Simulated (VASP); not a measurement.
# CoPdO2: the relaxed cell at several levels, part 2 of 6

Aim: relax CoPdO2 at several levels and hold each cell against experiment. The start is a computed cell from the Materials Project.

VASP 6.6.1, plane waves and PAW; the level of theory is named at each step.

So far. Step 2 (Magnetic order: ferromagnetic): The run ends ferromagnetic with a largest moment of 2.06 μB, and the mesh shows no gap.

## (3) Magnetic order: antiferromagnetic, q = (0, 0, 1/2)

This step: LDA, DFT+U (Co d 4 eV), spin-polarised from an antiferromagnetic start; plane waves and PAW (Co, Pd, O) (VASP 6.6.1).

System of this step: CoPdO2. The structure is trigonal, space group R-3m (No. 166). Conventional cell: a = 2.863 Å, b = 2.863 Å, c = 17.873 Å, α = 90.00°, β = 90.00°, γ = 120.00°. Co has 6 O at 1.92 Å nearest. Nearest to Pd lie 2 O at 2.01 Å. O has 3 Co at 1.92 Å and 1 Pd at 2.01 Å nearest. Farther neighbours and most contacts between anions are not listed.

Next, a pattern with opposite moments, which needs a doubled cell; q is given in the reciprocal vectors of the primitive cell.

INCAR

```
SYSTEM = CoPdO2
PREC = Accurate
ENCUT = 520
EDIFF = 1E-06
NELM = 100
ISMEAR = -1
SIGMA = 0.05
LREAL = .FALSE.
ALGO = Normal
GGA = CA
NBANDS = 43
ISPIN = 2
MAGMOM = 2 -2 0 0 0 0 0 0
LDAU = .TRUE.
LDAUTYPE = 2
LDAUL = 2 -1 -1
LDAUU = 4 0 0
LDAUJ = 0 0 0
LDAUPRINT = 1
LASPH = .TRUE.
LMAXMIX = 4
LORBIT = 11
LWAVE = .FALSE.
LCHARG = .FALSE.
KPAR = 8
ISIF = 2
```

POSCAR

```
CoPdO2
1.0
    1.4316899074      0.8265865534      5.9577715763
   -1.4316899074      0.8265865534      5.9577715763
    0.0000000000     -3.3063462136     11.9155431526
Co Pd O
2 2 4
Direct
    0.5000000000      0.5000000000      0.2500000000
    0.5000000000      0.5000000000      0.7500000000
    0.0000000000      0.0000000000      0.0000000000
    0.0000000000      0.0000000000      0.5000000000
    0.8875240000      0.8875240000      0.4437620000
    0.8875240000      0.8875240000      0.9437620000
    0.1124760000      0.1124760000      0.0562380000
    0.1124760000      0.1124760000      0.5562380000
```

KPOINTS

```
Automatic mesh
0
Gamma
9 9 5
0 0 0
```

The projector-augmented-wave data sets are Co, Pd and O (PBE family, release 64).

Command:

```bash
$ mpirun -np 8 vasp_std
```

Output:

```text
[banner, memory and clock lines left out]
running    8 mpi-ranks, on    1 nodes
[...]
[... a notice as in an earlier step ...]

 [... a notice as in an earlier step ...]

 LDA part: xc-table for (Slater(with rela. corr.)+CA(PZ))
 , standard interpolation
 POSCAR, INCAR and KPOINTS ok, starting setup
[...]
entering main loop
       N       E                     dE             d eps       ncg     rms          rms(c)
DAV:   1     0.629709820640E+03    0.62971E+03   -0.29198E+04 19788   0.163E+03
DAV:   2     0.138781710999E+02   -0.61583E+03   -0.55854E+03 21287   0.415E+02
DAV:   3    -0.595749288040E+02   -0.73453E+02   -0.69463E+02 21599   0.159E+02
DAV:   4    -0.619688640940E+02   -0.23939E+01   -0.23718E+01 23297   0.305E+01
[...]
DAV:  30    -0.532348777666E+02    0.33310E-03   -0.16759E-04 33959   0.194E-01    0.916E-02
DAV:  31    -0.532325123674E+02    0.23654E-02   -0.83252E-03 32856   0.137E+00    0.881E-02
DAV:  32    -0.532375497985E+02   -0.50374E-02   -0.49570E-02 33304   0.335E+00    0.130E-01
 hard stop encountered!  aborting job ...
|                                                                             |
|           W    W    AA    RRRRR   N    N  II  N    N   GGGG   !!!           |
|           W    W   A  A   R    R  NN   N  II  NN   N  G    G  !!!           |
|           W    W  A    A  R    R  N N  N  II  N N  N  G       !!!           |
|           W WW W  AAAAAA  RRRRR   N  N N  II  N  N N  G  GGG   !            |
|           WW  WW  A    A  R   R   N   NN  II  N   NN  G    G                |
|           W    W  A    A  R    R  N    N  II  N    N   GGGG   !!!           |
|                                                                             |
|     The electronic self-consistency was not achieved in the given           |
|     number of steps (NELM). The forces and other quantities evaluated       |
|     might not be reliable so examine the results carefully. If you find     |
|     spurious results, we suggest increasing NELM, if you were close to      |
|     convergence or switching to a different ALGO or adjusting the           |
|     density mixing parameters otherwise.                                    |
|                                                                             |

 soft stop encountered!  aborting job ...
   1 F= -.53237550E+02 E0= -.53218471E+02  d E =-.381583E-01  mag=    -0.0000
 deleting file STOPCAR
```

Run time: 17 min. Hardware: 8 MPI ranks of Intel Xeon Platinum 8488C (Sapphire Rapids), shared host; peak memory 7.1 GiB.

The run was stopped at its time limit, by a STOPCAR file.

At the end rms(c) stands at 1e-02, with no steady fall over the second half of the cycles shown.

More ranks or a longer limit would be the way on.

## (4) Magnetic order: antiferromagnetic, q = (1/2, 1/2, 1/2)

Next, a pattern with opposite moments, which needs a doubled cell; q is given in the reciprocal vectors of the primitive cell.

INCAR is that of step 3.

POSCAR

```
CoPdO2
1.0
    2.8633798148      1.6531731068     11.9155431526
    0.0000000000      1.6531731068     11.9155431526
    1.4316899074     -0.8265865534     11.9155431526
Co Pd O
2 2 4
Direct
    0.7500000000      0.5000000000      0.5000000000
    0.2500000000      0.5000000000      0.5000000000
    0.0000000000      0.0000000000      0.0000000000
    0.5000000000      0.0000000000      0.0000000000
    0.5562380000      0.8875240000      0.8875240000
    0.0562380000      0.8875240000      0.8875240000
    0.9437620000      0.1124760000      0.1124760000
    0.4437620000      0.1124760000      0.1124760000
```

KPOINTS

```
Automatic mesh
0
Gamma
9 9 9
0 0 0
```

Command:

```bash
$ mpirun -np 8 vasp_std
```

Output:

```text
[... set-up lines as in an earlier step ...]
 entering main loop
       N       E                     dE             d eps       ncg     rms          rms(c)
DAV:   1     0.631374306212E+03    0.63137E+03   -0.29239E+04 14620   0.163E+03
DAV:   2     0.140387350353E+02   -0.61734E+03   -0.55900E+03 15819   0.415E+02
DAV:   3    -0.595204468179E+02   -0.73559E+02   -0.69495E+02 15829   0.159E+02
DAV:   4    -0.619281399946E+02   -0.24077E+01   -0.23831E+01 16973   0.305E+01
DAV:   5    -0.619869537017E+02   -0.58814E-01   -0.58759E-01 17766   0.474E+00    0.465E+01
DAV:   6    -0.729793526414E+02   -0.10992E+02   -0.14714E+02 18955   0.178E+02    0.840E+01
DAV:   7    -0.543614854717E+02    0.18618E+02   -0.53786E+01 19383   0.961E+01    0.259E+01
DAV:   8    -0.577388665739E+02   -0.33774E+01   -0.27343E+01 22021   0.567E+01    0.338E+01
DAV:   9    -0.532974203736E+02    0.44414E+01   -0.35082E+01 22166   0.516E+01    0.201E+01
 hard stop encountered!  aborting job ...
 [... a notice as in an earlier step ...]

 soft stop encountered!  aborting job ...
```

The job ended after 17 min (8 MPI ranks).

The run was stopped at its time limit, by a STOPCAR file.

More ranks or a longer limit would be the way on.

## (5) Magnetic order: antiferromagnetic, q = (1/2, 1/2, 0)

Next, a pattern with opposite moments, which needs a doubled cell; q is given in the reciprocal vectors of the primitive cell.

INCAR is that of step 4.

POSCAR

```
CoPdO2
1.0
    2.8633798148      1.6531731068     11.9155431526
    0.0000000000      1.6531731068     11.9155431526
    0.0000000000     -1.6531731068      5.9577715763
Co Pd O
2 2 4
Direct
    0.0000000000      0.5000000000      0.5000000000
    0.5000000000      0.5000000000      0.5000000000
    0.0000000000      0.0000000000      0.0000000000
    0.5000000000      0.0000000000      0.0000000000
    0.0000000000      0.8875240000      0.8875240000
    0.5000000000      0.8875240000      0.8875240000
    0.0000000000      0.1124760000      0.1124760000
    0.5000000000      0.1124760000      0.1124760000
```

KPOINTS is that of step 4.

Command:

```bash
$ mpirun -np 8 vasp_std
```

Output:

```text
[... set-up lines as in an earlier step ...]
 entering main loop
       N       E                     dE             d eps       ncg     rms          rms(c)
DAV:   1     0.630476491616E+03    0.63048E+03   -0.29253E+04 35260   0.163E+03
DAV:   2     0.137206072535E+02   -0.61676E+03   -0.55915E+03 38088   0.415E+02
DAV:   3    -0.595975618974E+02   -0.73318E+02   -0.69323E+02 38340   0.159E+02
DAV:   4    -0.619900284481E+02   -0.23925E+01   -0.23705E+01 41663   0.305E+01
[...]
DAV:   9    -0.527601452129E+02    0.10865E+01   -0.16316E+01 53578   0.326E+01    0.143E+01
DAV:  10    -0.530274726163E+02   -0.26733E+00   -0.20209E+00 55607   0.193E+01    0.643E+00
DAV:  11    -0.529249448345E+02    0.10253E+00   -0.91482E-01 53769   0.750E+00    0.342E+00
 hard stop encountered!  aborting job ...
 [... a notice as in an earlier step ...]

 soft stop encountered!  aborting job ...
```

Elapsed: 17 min, on 8 MPI ranks.

The run was stopped at its time limit, by a STOPCAR file.

More ranks or a longer limit would be the way on.

(Continued in part 3 of 6.)

[Lines on the potential files, build, host, timing and source positions are cut from VASP's logs without a mark.]

[Logs are printed without paths, hosts, clocks, repeated set-up lines and the standing remarks that a program may print on its own settings, such as how far it seeks lower states.]

[Hosts, paths, dates, database ids (printed as entryN), source tags and the programs' standing remarks are cut or masked in the printed files.]

[A measured line is paired with the nearest computed mode of its activity, which favours agreement.]

[In band tables of VASP the shares of atoms and orbitals are scaled to a sum of 1 inside the atoms' spheres.]
